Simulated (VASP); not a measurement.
**TcRu: single point with PBEsol**

The system is TcRu.

```
CELL_PARAMETERS angstrom
2.72486 0.00000 0.00000
-1.36243 2.35980 0.00000
0.00000 0.00000 4.31289
ATOMIC_POSITIONS crystal
Tc 0.00000 0.00000 0.00000
Ru 0.33333 0.66667 0.50000
```

| Item | Value |
| --- | --- |
| Program | VASP 6.6.1 |
| Task | single point |
| Functional | PBEsol |
| Potentials or basis | VASP PAW PBE potentials, release 64 (Tc_pv, Ru_pv) |
| Cutoff | 500 eV |
| k mesh | 7 × 7 × 4 |
| Occupations | gaussian, width 0.1 eV |
| Spin | no spin polarisation |
| Dipole correction | no |
| Further INCAR settings | ALGO = Normal; EDIFF = 1e-06; NBANDS = 20 |

* Pressure: -6.5 GPa

Stress tensor (GPa, compression positive):
```
-5.07  0.00  0.00
 0.00 -5.07  0.00
 0.00  0.00 -9.35
```

Levels at points of the mesh, in eV from the Fermi level:
| k point | band 11 | band 12 | band 13 | band 14 | band 15 | band 16 | band 17 | band 18 |
| --- | --- | --- | --- | --- | --- | --- | --- | --- |
| (0.00, 0.00, 0.00) | -1.88 | -1.20 | -1.20 | -0.87 | -0.87 | 1.56 | 2.02 | 2.02 |
| (0.00, 0.00, 0.50) | -2.41 | -2.07 | -2.07 | -2.06 | 0.95 | 0.95 | 1.66 | 1.66 |

Run time: 18 s on 1 thread of Intel(R) Xeon(R) Platinum 8175M CPU @ 2.50GHz (Skylake/Cascade Lake), with other jobs on the host, peak memory 0.14 GiB.

Caveat: the k points lie up to 0.38 Å⁻¹ apart; the PAW data sets were made with another functional, which shifts forces and pressure a little.
